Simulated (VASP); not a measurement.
# Ir2Pb2O7: structure and properties in VASP, part 3 of 7

What structure does Ir2Pb2O7 take at this level, and what are its properties? Left out of this account: 1 further run (core levels: core levels are not valid at this level). The start is a computed cell from the Materials Project.

VASP 6.6.1; r2SCAN; plane waves and PAW (Ir, Pb_d, O).

So far, gap on the k-mesh (eV): step 2 (relaxing cell and atoms (r2SCAN)) 0.208.

## (4) Bands along the symmetry lines (r2SCAN)

Levels along the symmetry lines show where the bands peak and cross; KPOINTS_OPT computes them in the converged potential.

Contents of INCAR:

```
SYSTEM = Ir2Pb2O7
PREC = Accurate
ENCUT = 520
EDIFF = 1E-06
NELM = 100
ISMEAR = 0
SIGMA = 0.05
LREAL = Auto
ALGO = Normal
METAGGA = R2SCAN
LASPH = .TRUE.
NBANDS = 136
LORBIT = 11
LWAVE = .FALSE.
LCHARG = .FALSE.
KPAR = 8
```

Contents of POSCAR:

```
Ir2Pb2O7
1.0
    0.0000000000      5.1500559907      5.1500559907
    5.1500559907      0.0000000000      5.1500559907
    5.1500559907      5.1500559907      0.0000000000
Ir Pb O
4 4 14
Direct
    0.6250000000      0.1250000000      0.1250000000
    0.1250000000      0.6250000000      0.1250000000
    0.1250000000      0.1250000000      0.6250000000
    0.1250000000      0.1250000000      0.1250000000
    0.1250000000      0.6250000000      0.6250000000
    0.6250000000      0.1250000000      0.6250000000
    0.6250000000      0.6250000000      0.1250000000
    0.6250000000      0.6250000000      0.6250000000
    0.2053668139      0.2053668139      0.7946331861
    0.7946331861      0.7946331861      0.2053668139
    0.2053668139      0.7946331861      0.2053668139
    0.7946331861      0.2053668139      0.7946331861
    0.7946331861      0.2053668139      0.2053668139
    0.2053668139      0.7946331861      0.7946331861
    0.0446331861      0.0446331861      0.4553668139
    0.4553668139      0.4553668139      0.0446331861
    0.0446331861      0.4553668139      0.0446331861
    0.4553668139      0.0446331861      0.4553668139
    0.4553668139      0.0446331861      0.0446331861
    0.0446331861      0.4553668139      0.4553668139
    0.7500000000      0.7500000000      0.7500000000
    0.5000000000      0.5000000000      0.5000000000
```

Contents of KPOINTS:

```
Automatic mesh
0
Gamma
4 4 4
0 0 0
```

Contents of KPOINTS_OPT:

```
Line mode
12
Line-mode
Reciprocal
  0.00000000   0.00000000   0.00000000 GAMMA
  0.50000000   0.00000000   0.50000000 X

  0.50000000   0.00000000   0.50000000 X
  0.50000000   0.25000000   0.75000000 W

  0.50000000   0.25000000   0.75000000 W
  0.37500000   0.37500000   0.75000000 K

  0.37500000   0.37500000   0.75000000 K
  0.00000000   0.00000000   0.00000000 GAMMA

  0.00000000   0.00000000   0.00000000 GAMMA
  0.50000000   0.50000000   0.50000000 L

  0.50000000   0.50000000   0.50000000 L
  0.62500000   0.25000000   0.62500000 U

  0.62500000   0.25000000   0.62500000 U
  0.50000000   0.25000000   0.75000000 W

  0.50000000   0.25000000   0.75000000 W
  0.50000000   0.50000000   0.50000000 L

  0.50000000   0.50000000   0.50000000 L
  0.37500000   0.37500000   0.75000000 K

  0.62500000   0.25000000   0.62500000 U
  0.50000000   0.00000000   0.50000000 X
```

PAW data sets: Ir, Pb_d and O (PBE family, release 64).

Command:

```bash
mpirun -np 8 vasp_std
```

The log of the run:

```text
[banner, memory and clock lines left out]
running    8 mpi-ranks, on    1 nodes
 distrk:  each k-point on    1 cores,    8 groups
 distr:  one band on    1 cores,    1 groups

 POSCAR found type information on POSCAR IrPbO
 POSCAR found :  3 types and      22 ions
 [... a notice as in an earlier step ...]

 [... a notice as in an earlier step ...]

 LDA part: xc-table for (None), standard interpolation
 POSCAR, INCAR and KPOINTS ok, starting setup
 FFT: planning ... GRIDC
 FFT: planning ... GRID_SOFT
 FFT: planning ... GRID
 WAVECAR not read
 entering main loop
       N       E                     dE             d eps       ncg     rms          rms(c)
DAV:   1     0.218650729421E+04    0.21865E+04   -0.78357E+04  2176   0.155E+03
DAV:   2    -0.134133981838E+03   -0.23206E+04   -0.21168E+04  2232   0.471E+02
DAV:   3    -0.586218869512E+03   -0.45208E+03   -0.40947E+03  2280   0.216E+02
DAV:   4    -0.624685260593E+03   -0.38466E+02   -0.37354E+02  2768   0.686E+01
DAV:   5    -0.625908643097E+03   -0.12234E+01   -0.12184E+01  2632   0.139E+01    0.694E+01
DAV:   6    -0.552158481916E+03    0.73750E+02   -0.81022E+01  3272   0.551E+01    0.619E+01
DAV:   7    -0.542040188140E+03    0.10118E+02   -0.18876E+01  2880   0.353E+01    0.191E+01
DAV:   8    -0.542303949041E+03   -0.26376E+00   -0.36560E+00  2792   0.943E+00    0.115E+01
DAV:   9    -0.542207225125E+03    0.96724E-01   -0.70101E-01  2656   0.427E+00    0.248E+00
DAV:  10    -0.542240358544E+03   -0.33133E-01   -0.24078E-01  2872   0.212E+00    0.723E-01
DAV:  11    -0.542242739536E+03   -0.23810E-02   -0.18059E-02  2760   0.827E-01    0.286E-01
DAV:  12    -0.542244117165E+03   -0.13776E-02   -0.37565E-03  2424   0.236E-01    0.124E-01
DAV:  13    -0.542244255836E+03   -0.13867E-03   -0.35344E-04  2920   0.101E-01    0.661E-02
DAV:  14    -0.542244218818E+03    0.37018E-04   -0.48374E-05  2976   0.450E-02    0.250E-02
DAV:  15    -0.542244216781E+03    0.20362E-05   -0.19972E-05  2464   0.175E-02    0.537E-03
DAV:  16    -0.542244216246E+03    0.53560E-06   -0.16737E-06  1680   0.605E-03
   1 F= -.54224422E+03 E0= -.54224420E+03  d E =-.275860E-04
 Start KPOINTS_OPT (optional k-point list driver)
k-point batch [1-8\120]
       N       E                     dE             ncg
DAV:   1     0.171379112917E+05    0.82442E+04     2184
DAV:   2    -0.124036932582E+04   -0.18378E+05     2256
DAV:   3    -0.464227348124E+04   -0.34019E+04     2304
DAV:   4    -0.491148676193E+04   -0.26921E+03     2640
DAV:   5    -0.492106152405E+04   -0.95748E+01     2648
DAV:   6    -0.492161571813E+04   -0.55419E+00     3120
DAV:   7    -0.492162634341E+04   -0.10625E-01     2856
DAV:   8    -0.492162672501E+04   -0.38160E-03     3184
DAV:   9    -0.492162673069E+04   -0.56819E-05     2640
DAV:  10    -0.492162673084E+04   -0.14818E-06     1640
[...]
k-point batch [113-120\120]
       N       E                     dE             ncg
DAV:   1     0.170143190202E+05   -0.11766E+05     2176
DAV:   2    -0.126471054036E+04   -0.18279E+05     2240
DAV:   3    -0.461295896353E+04   -0.33482E+04     2272
DAV:   4    -0.487619921484E+04   -0.26324E+03     2616
DAV:   5    -0.488571898233E+04   -0.95198E+01     2656
DAV:   6    -0.488627519551E+04   -0.55621E+00     3080
DAV:   7    -0.488628604562E+04   -0.10850E-01     2872
DAV:   8    -0.488628640510E+04   -0.35948E-03     3128
DAV:   9    -0.488628641041E+04   -0.53059E-05     2576
DAV:  10    -0.488628641055E+04   -0.14388E-06     1584
```

It took 29 min on 8 MPI ranks of Intel Xeon Platinum 8488C (Sapphire Rapids), shared host; peak memory 5.9 GiB; 3.1 h of CPU time.

Parts of OUTCAR (step 4):

```text
 Found      8 irreducible k-points:

   k-points           NKPTS =      8   k-points in BZ     NKDIM =      8   number of bands    NBANDS=    136

   NELECT =     176.0000    total number of electrons

 E-fermi :   6.2920

 k-point     1 :       0.0000    0.0000    0.0000
  band No.  band energies     occupation
    ...
     84       5.2359      2.00000
     85       5.2359      2.00000
     86       5.7490      2.00000
     87       5.7490      2.00000
     88       5.7490      2.00000
     89       6.3862      0.00773
     90       7.7396      0.00000
     91       7.7396      0.00000
     92       7.7396      0.00000
     93       9.0229      0.00000
    ...

 k-point     2 :       0.2500    0.0000    0.0000
  band No.  band energies     occupation
    ...
     84       5.3409      2.00000
     85       5.3409      2.00000
     86       5.4246      2.00000
     87       5.7544      2.00000
     88       5.7544      2.00000
     89       6.5176      0.00000
     90       7.4959      0.00000
     91       7.4959      0.00000
     92       7.6343      0.00000
     93       9.0355      0.00000
    ...

  Total       -0.0010747     -0.0010747     -0.0010747     -0.0000000      0.0000000     -0.0000000
  in kB       -0.0063028     -0.0063028     -0.0063028     -0.0000000      0.0000000     -0.0000000
  external PRESSURE =      -0.0063028 kB  Pullay stress =       0.0000000 kB

 POSITION                                       TOTAL-FORCE (eV/Angst)
 -----------------------------------------------------------------------------------
      1.28751      3.86254      3.86254         0.000000      0.000000      0.000000
      3.86254      1.28751      3.86254         0.000000      0.000000      0.000000
      3.86254      3.86254      1.28751         0.000000      0.000000      0.000000
      1.28751      1.28751      1.28751         0.000000      0.000000      0.000000
      6.43757      3.86254      3.86254         0.000000      0.000000      0.000000
      3.86254      6.43757      3.86254         0.000000      0.000000      0.000000
      3.86254      3.86254      6.43757         0.000000      0.000000      0.000000
      6.43757      6.43757      6.43757         0.000000      0.000000      0.000000
      5.15006      5.15006      2.11530         0.000000      0.000000     -0.006955
      5.15006      5.15006      8.18481         0.000000      0.000000      0.006955
      5.15006      2.11530      5.15006         0.000000     -0.006955      0.000000
      5.15006      8.18481      5.15006         0.000000      0.006955      0.000000
      2.11530      5.15006      5.15006        -0.006955      0.000000      0.000000
      8.18481      5.15006      5.15006         0.006955      0.000000      0.000000
      2.57503      2.57503      0.45973         0.000000      0.000000      0.006955
      2.57503      2.57503      4.69033         0.000000      0.000000     -0.006955
      2.57503      0.45973      2.57503         0.000000      0.006955      0.000000
      2.57503      4.69033      2.57503         0.000000     -0.006955      0.000000
      0.45973      2.57503      2.57503         0.006955      0.000000      0.000000
      4.69033      2.57503      2.57503        -0.006955      0.000000      0.000000
      7.72508      7.72508      7.72508         0.000000      0.000000      0.000000
      5.15006      5.15006      5.15006         0.000000      0.000000      0.000000
 -----------------------------------------------------------------------------------
    total drift:                                0.000000      0.000000      0.000000

  FREE ENERGIE OF THE ION-ELECTRON SYSTEM (eV)
  ---------------------------------------------------
  free  energy   TOTEN  =      -542.2442162458 eV

  energy  without entropy=     -542.2441886599  energy(sigma->0) =     -542.24420245

 total charge
# of ion       s       p       d       tot
------------------------------------------
    1        0.597   0.818   6.801   8.217
    2        0.597   0.818   6.801   8.217
    3        0.597   0.818   6.801   8.217
    4        0.597   0.818   6.801   8.217
    5        1.293   0.554   9.929  11.775
    6        1.293   0.554   9.929  11.775
    7        1.293   0.554   9.929  11.775
    8        1.293   0.554   9.929  11.775
    9        1.574   3.418   0.000   4.993
   10        1.574   3.418   0.000   4.993
   11        1.574   3.418   0.000   4.993
   12        1.574   3.418   0.000   4.993
   13        1.574   3.418   0.000   4.993
   14        1.574   3.418   0.000   4.993
   15        1.574   3.418   0.000   4.993
   16        1.574   3.418   0.000   4.993
   17        1.574   3.418   0.000   4.993
   18        1.574   3.418   0.000   4.993
   19        1.574   3.418   0.000   4.993
   20        1.574   3.418   0.000   4.993
   21        1.602   3.440   0.000   5.042
   22        1.602   3.440   0.000   5.042
--------------------------------------------------
tot         29.653  53.390  66.920 149.962

[... 8 parts as in an earlier step ...]

[... 5 further parts left out ...]
```

Spin-orbit coupling is off here; with elements this heavy it splits and shifts levels by tenths of an eV or more.

This step gave:

```
SCF cycles                        : 16
bands                             : 136
pressure                          : -6.30e-4 GPa
least gap on mesh and path        : 0.2080 eV
least direct gap on mesh and path : 0.5415 eV
```

Electronic bands along the path, in eV, zero at the valence-band top; v1 is the highest filled band, c1 the lowest empty one:

```csv
point,v4,v3,v2,v1,c1,c2,c3,c4
Γ,-0.94,-0.43,-0.43,-0.43,0.21,1.56,1.56,1.56
0.45 of the way,-0.89,-0.72,-0.43,-0.43,0.36,1.33,1.36,1.36
X,-0.67,-0.67,0.00,0.00,0.69,0.69,0.92,0.92
0.45 of the way,-0.63,-0.63,-0.10,-0.10,0.71,0.71,0.89,0.89
W,-0.47,-0.47,-0.36,-0.36,0.76,0.76,0.84,0.84
0.45 of the way,-0.50,-0.48,-0.28,-0.24,0.60,0.80,0.89,0.91
K,-0.49,-0.47,-0.23,-0.13,0.49,0.78,0.95,0.96
0.45 of the way,-0.70,-0.53,-0.48,-0.43,0.37,1.08,1.26,1.36
Γ,-0.94,-0.43,-0.43,-0.43,0.21,1.56,1.56,1.56
0.45 of the way,-0.85,-0.70,-0.43,-0.43,0.32,1.36,1.36,1.47
L,-0.83,-0.75,-0.14,-0.14,0.40,0.94,0.94,1.28
0.45 of the way,-0.62,-0.53,-0.22,-0.19,0.40,0.87,0.92,1.24
U,-0.49,-0.47,-0.23,-0.13,0.49,0.78,0.95,0.96
0.45 of the way,-0.49,-0.48,-0.26,-0.21,0.57,0.79,0.91,0.93
W,-0.47,-0.47,-0.36,-0.36,0.76,0.76,0.84,0.84
0.55 of the way,-0.61,-0.47,-0.25,-0.21,0.41,0.86,0.90,1.21
L,-0.83,-0.75,-0.14,-0.14,0.40,0.94,0.94,1.28
0.55 of the way,-0.57,-0.45,-0.25,-0.21,0.41,0.84,0.92,1.21
K,-0.49,-0.47,-0.23,-0.13,0.49,0.78,0.95,0.96
jump to U,-0.49,-0.47,-0.23,-0.13,0.49,0.78,0.95,0.96
0.45 of the way,-0.64,-0.59,-0.09,-0.04,0.62,0.79,0.87,0.93
X,-0.67,-0.67,0.00,0.00,0.69,0.69,0.92,0.92
```

Of the projections kept (Ir, Pb, O), the largest for each band there; the rest of the weight can lie on other orbitals:

| point | v4 | v3 | v2 | v1 | c1 | c2 | c3 | c4 |
| --- | --- | --- | --- | --- | --- | --- | --- | --- |
| Γ | O 0.52 | Ir 0.57 | Ir 0.57 | Ir 0.57 | Ir 0.55 | Ir 0.45 | Ir 0.45 | Ir 0.45 |
| X | Ir 0.64 | Ir 0.64 | Ir 0.72 | Ir 0.72 | O 0.46 | O 0.46 | O 0.51 | O 0.51 |
| W | Ir 0.69 | Ir 0.69 | Ir 0.70 | Ir 0.70 | O 0.44 | O 0.44 | O 0.52 | O 0.52 |
| K | Ir 0.73 | Ir 0.72 | Ir 0.70 | Ir 0.73 | O 0.48 | O 0.53 | O 0.44 | O 0.49 |
| Γ | O 0.52 | Ir 0.57 | Ir 0.57 | Ir 0.57 | Ir 0.55 | Ir 0.45 | Ir 0.45 | Ir 0.45 |
| L | Ir 0.43 | Ir 0.75 | Ir 0.70 | Ir 0.70 | O 0.46 | O 0.48 | O 0.48 | Ir 0.49 |

The path finds the gap of the mesh within 0.02 eV, so the mesh comes close to both band edges.

## (5) Density of states (r2SCAN)

A density of states needs more k-points than a total energy; ISMEAR = -5 takes tetrahedra, and LORBIT projects the states on the PAW spheres. The mesh is finer than in the run before.

Edit INCAR of step 4 so:

```diff
@@ -5,3 +5,3 @@
 NELM = 100
-ISMEAR = 0
+ISMEAR = -5
 SIGMA = 0.05
@@ -16 +16,2 @@
 KPAR = 8
+NEDOS = 2001
```

POSCAR is that of step 4.

Contents of KPOINTS:

```
Automatic mesh
0
Gamma
6 6 6
0 0 0
```

Command:

```bash
mpirun -np 8 vasp_std
```

The log of the run:

```text
[... set-up lines as in an earlier step ...]
 entering main loop
       N       E                     dE             d eps       ncg     rms          rms(c)
DAV:   1     0.218169437671E+04    0.21817E+04   -0.77856E+04  4352   0.154E+03
DAV:   2    -0.135125615882E+03   -0.23168E+04   -0.21101E+04  4456   0.470E+02
DAV:   3    -0.586520450078E+03   -0.45139E+03   -0.40805E+03  4560   0.216E+02
DAV:   4    -0.624528785237E+03   -0.38008E+02   -0.36793E+02  5520   0.681E+01
DAV:   5    -0.625852962675E+03   -0.13242E+01   -0.13178E+01  5368   0.142E+01    0.694E+01
DAV:   6    -0.552295723644E+03    0.73557E+02   -0.83044E+01  6552   0.553E+01    0.622E+01
DAV:   7    -0.542015038890E+03    0.10281E+02   -0.18978E+01  5752   0.358E+01    0.192E+01
DAV:   8    -0.542298947842E+03   -0.28391E+00   -0.37308E+00  5552   0.947E+00    0.116E+01
DAV:   9    -0.542202375927E+03    0.96572E-01   -0.71917E-01  5336   0.433E+00    0.248E+00
DAV:  10    -0.542234337046E+03   -0.31961E-01   -0.24236E-01  5752   0.213E+00    0.702E-01
DAV:  11    -0.542237132467E+03   -0.27954E-02   -0.18434E-02  5584   0.828E-01    0.308E-01
DAV:  12    -0.542238554870E+03   -0.14224E-02   -0.36503E-03  4832   0.232E-01    0.126E-01
DAV:  13    -0.542238706538E+03   -0.15167E-03   -0.36426E-04  5872   0.102E-01    0.649E-02
DAV:  14    -0.542238668526E+03    0.38012E-04   -0.48604E-05  6032   0.464E-02    0.259E-02
DAV:  15    -0.542238666421E+03    0.21048E-05   -0.20026E-05  4920   0.166E-02    0.491E-03
DAV:  16    -0.542238665974E+03    0.44733E-06   -0.14652E-06  3216   0.580E-03
   1 F= -.54223867E+03 E0= -.54223867E+03  d E =0.000000E+00
```

Elapsed: 6.5 min, on 8 MPI ranks; peak memory 5.4 GiB.

OUTCAR, selected parts (step 5):

```text
   k-points           NKPTS =     16   k-points in BZ     NKDIM =     16   number of bands    NBANDS=    136

   NELECT =     176.0000    total number of electrons

 E-fermi :   6.1984

 k-point     1 :       0.0000    0.0000    0.0000
  band No.  band energies     occupation
    ...
     84       5.2336      2.00000
     85       5.2336      2.00000
     86       5.7511      2.00000
     87       5.7511      2.00000
     88       5.7511      2.00000
     89       6.3878      0.00000
     90       7.7408      0.00000
     91       7.7408      0.00000
     92       7.7408      0.00000
     93       9.0254      0.00000
    ...

  Total       -0.0089447     -0.0089447     -0.0089447      0.0000000      0.0000000      0.0000000
  in kB       -0.0524581     -0.0524581     -0.0524581      0.0000000      0.0000000      0.0000000
  external PRESSURE =      -0.0524581 kB  Pullay stress =       0.0000000 kB

 POSITION                                       TOTAL-FORCE (eV/Angst)
 -----------------------------------------------------------------------------------
      1.28751      3.86254      3.86254         0.000000      0.000000      0.000000
      3.86254      1.28751      3.86254         0.000000      0.000000      0.000000
      3.86254      3.86254      1.28751         0.000000      0.000000      0.000000
      1.28751      1.28751      1.28751         0.000000      0.000000      0.000000
      6.43757      3.86254      3.86254         0.000000      0.000000      0.000000
      3.86254      6.43757      3.86254         0.000000      0.000000      0.000000
      3.86254      3.86254      6.43757         0.000000      0.000000      0.000000
      6.43757      6.43757      6.43757         0.000000      0.000000      0.000000
      5.15006      5.15006      2.11530         0.000000      0.000000     -0.000719
      5.15006      5.15006      8.18481         0.000000      0.000000      0.000719
      5.15006      2.11530      5.15006         0.000000     -0.000719      0.000000
      5.15006      8.18481      5.15006         0.000000      0.000719      0.000000
      2.11530      5.15006      5.15006        -0.000719      0.000000      0.000000
      8.18481      5.15006      5.15006         0.000719      0.000000      0.000000
      2.57503      2.57503      0.45973         0.000000      0.000000      0.000719
      2.57503      2.57503      4.69033         0.000000      0.000000     -0.000719
      2.57503      0.45973      2.57503         0.000000      0.000719      0.000000
      2.57503      4.69033      2.57503         0.000000     -0.000719      0.000000
      0.45973      2.57503      2.57503         0.000719      0.000000      0.000000
      4.69033      2.57503      2.57503        -0.000719      0.000000      0.000000
      7.72508      7.72508      7.72508         0.000000      0.000000      0.000000
      5.15006      5.15006      5.15006         0.000000      0.000000      0.000000
 -----------------------------------------------------------------------------------
    total drift:                                0.000000      0.000000      0.000000

  FREE ENERGIE OF THE ION-ELECTRON SYSTEM (eV)
  ---------------------------------------------------
  free  energy   TOTEN  =      -542.2386659736 eV

  energy  without entropy=     -542.2386659736  energy(sigma->0) =     -542.23866597

[... 7 parts as in an earlier step ...]

[... 9 further parts left out ...]
```

This step gave:

| Quantity | Value |
| --- | --- |
| irreducible k-points | 16 |
| free energy (TOTEN) | -542.2387 eV |
| Fermi energy | 6.198 eV |
| pressure | -0.005246 GPa |
| gap on the k-mesh | 0.2073 eV |
| least direct gap on the k-mesh | 0.5404 eV |

The density of states has structure finer than the step of the table below, so its rows give means over 1 eV, whole bins alone (the curve runs from -12.0 to 3.23 eV). Peaks (eV: height): total -8.0: 26.0, -4.9: 25.6, -0.9: 31.5, 2.9: 27.4; O p -4.9: 12.6, -4.5: 10.00, -3.3: 13.2, -2.9: 13.7; Ir d -1.2: 11.0, -0.9: 18.1, -0.3: 9.80, 2.9: 16.5; Pb s -8.8: 8.40, -8.0: 4.09, 0.4: 1.36, 0.9: 2.46; Ir p -5.4: 0.763, -4.9: 0.685, -3.3: 0.803, -2.9: 0.677.

States under -12.0 eV and over 3.2 eV are left out. Density of states against energy, zero at the valence-band top; means over each step; 7 of 8 lines; values in states/eV/cell:

```
energy (eV)   total     O p    Ir d    Pb s     Ir p    Pb p      O s
        -10       0       0       0       0        0       0        0
         -9    5.42    1.24   0.232    2.26  0.00220  0.0115   0.0763
         -8    8.68    3.30    2.29   0.890   0.0625  0.0542    0.141
         -7    9.26    4.00    2.64  0.0885    0.342   0.178   0.0542
         -6    13.9    6.22    2.86   0.195    0.534   0.435    0.113
         -5    14.5    7.15    2.30   0.218    0.525   0.511    0.142
         -4    13.3    7.25    1.92   0.136    0.368   0.282    0.102
         -3    17.4    11.4   0.955  0.0724    0.555   0.138   0.0982
         -2    5.07    2.16    1.19   0.539   0.0418  0.0772   0.0889
         -1    15.8    3.80    9.09   0.498    0.152   0.239   0.0488
          0    6.08    1.71    3.21   0.227   0.0352   0.145   0.0347
          1    6.37    2.53    1.95    1.05   0.0174  0.0394   0.0660
          2  0.0855  0.0308  0.0337  0.0106   5.6e-5  3.2e-4  0.00125
```

The gap on this mesh is 0.21 eV. In the top eV of the valence band the largest shares in the PAW spheres are Ir d 57 % and O p 25 %; in the lowest eV of the conduction band, O p 40 %, Ir d 30 % and Pb s 16 %. The rest lies in smaller channels or between the spheres.

[end of part 3 of 7]

[Lines on the potential files, build, host, timing and source positions are cut from VASP's logs without a mark.]

[Logs are printed without paths, hosts, clocks, repeated set-up lines and the standing remarks that a program may print on its own settings, such as how far it seeks lower states.]

[Hosts, paths, dates, database ids (printed as entryN), source tags and the programs' standing remarks are cut or masked in the printed files.]

[A measured line is paired with the nearest computed mode of its activity, which favours agreement.]

[In band tables of VASP the shares of atoms and orbitals are scaled to a sum of 1 inside the atoms' spheres.]
